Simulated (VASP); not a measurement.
Wanted: the native input for a VASP 6.6.1 run.

- Task: single point
- Functional: PBE
- Potentials or basis: VASP PAW PBE potentials, release 64 (O, Cd, Mo_sv)
- Cutoff: 520 eV
- k mesh: 3 × 3 × 3
- Occupations: fermi-dirac, width 0.1 eV
- Spin: no spin polarisation
- Dipole correction: no
- Further INCAR settings: ALGO = Normal; EDIFF = 1e-06; NBANDS = 55

The structure of CdMo2O8 (a cell with a defect) lies in POSCAR:

```
CdMo2O8
1.0
    0.0000000000      5.1809030000      0.0000002300
    5.1809030000      0.0000000000      0.0000002300
    2.5904517500      2.5904517500     -5.6067997700
O Cd Mo
8 1 2
Direct
    0.1888297530      0.2737035675      0.8284772592
    0.1055298085      0.2171599626      0.2790784652
    0.9402219764      0.7982150714      0.8468191472
    0.6025180658      0.5109054646      0.3050098677
    0.5636651784      0.9611972303      0.6873987852
    0.6357170375      0.0259424480      0.2323964125
    0.8275754949      0.4596923286      0.6411702653
    0.1391506218      0.7413977590      0.2028967056
    0.3220457430      0.7093054543     -0.4028968138
   -0.0428987709     -0.0492385924      0.0395148726
    0.7911238325      0.2916186304      0.4662588921
```

One way to write it, as run:

INCAR

```
  PREC = Accurate
  ENCUT = 520
  EDIFF = 1E-6
  ISMEAR = -1
  SIGMA = 0.1
  LREAL = F
  LASPH = T
  NELM = 100
  ALGO = Normal
  ISIF = 2
  LWAVE = F
  LCHARG = F
  GGA = PE
  NBANDS = 55
```

KPOINTS

```
regular mesh
0
Gamma
  3 3 3
```

Potentials or basis: VASP PAW PBE potentials, release 64 (O, Cd, Mo_sv).

Run with:

```sh
$ cat potpaw_PBE.64/O/POTCAR potpaw_PBE.64/Cd/POTCAR potpaw_PBE.64/Mo_sv/POTCAR > POTCAR
$ mpirun -np 1 vasp_std > vasp.out
```

It gave:

The pressure is 6.1 GPa, the largest force is 1.039 eV/Å and the band gap on the k mesh is none (metal or under the smearing width).

Caveat: the k mesh is coarse (spacing up to 0.45 Å⁻¹), so the values aren't converged.

Wall time 120 s on 1 thread of Intel(R) Xeon(R) Platinum 8488C (Sapphire Rapids), with other jobs on the host, peak memory 0.32 GiB.
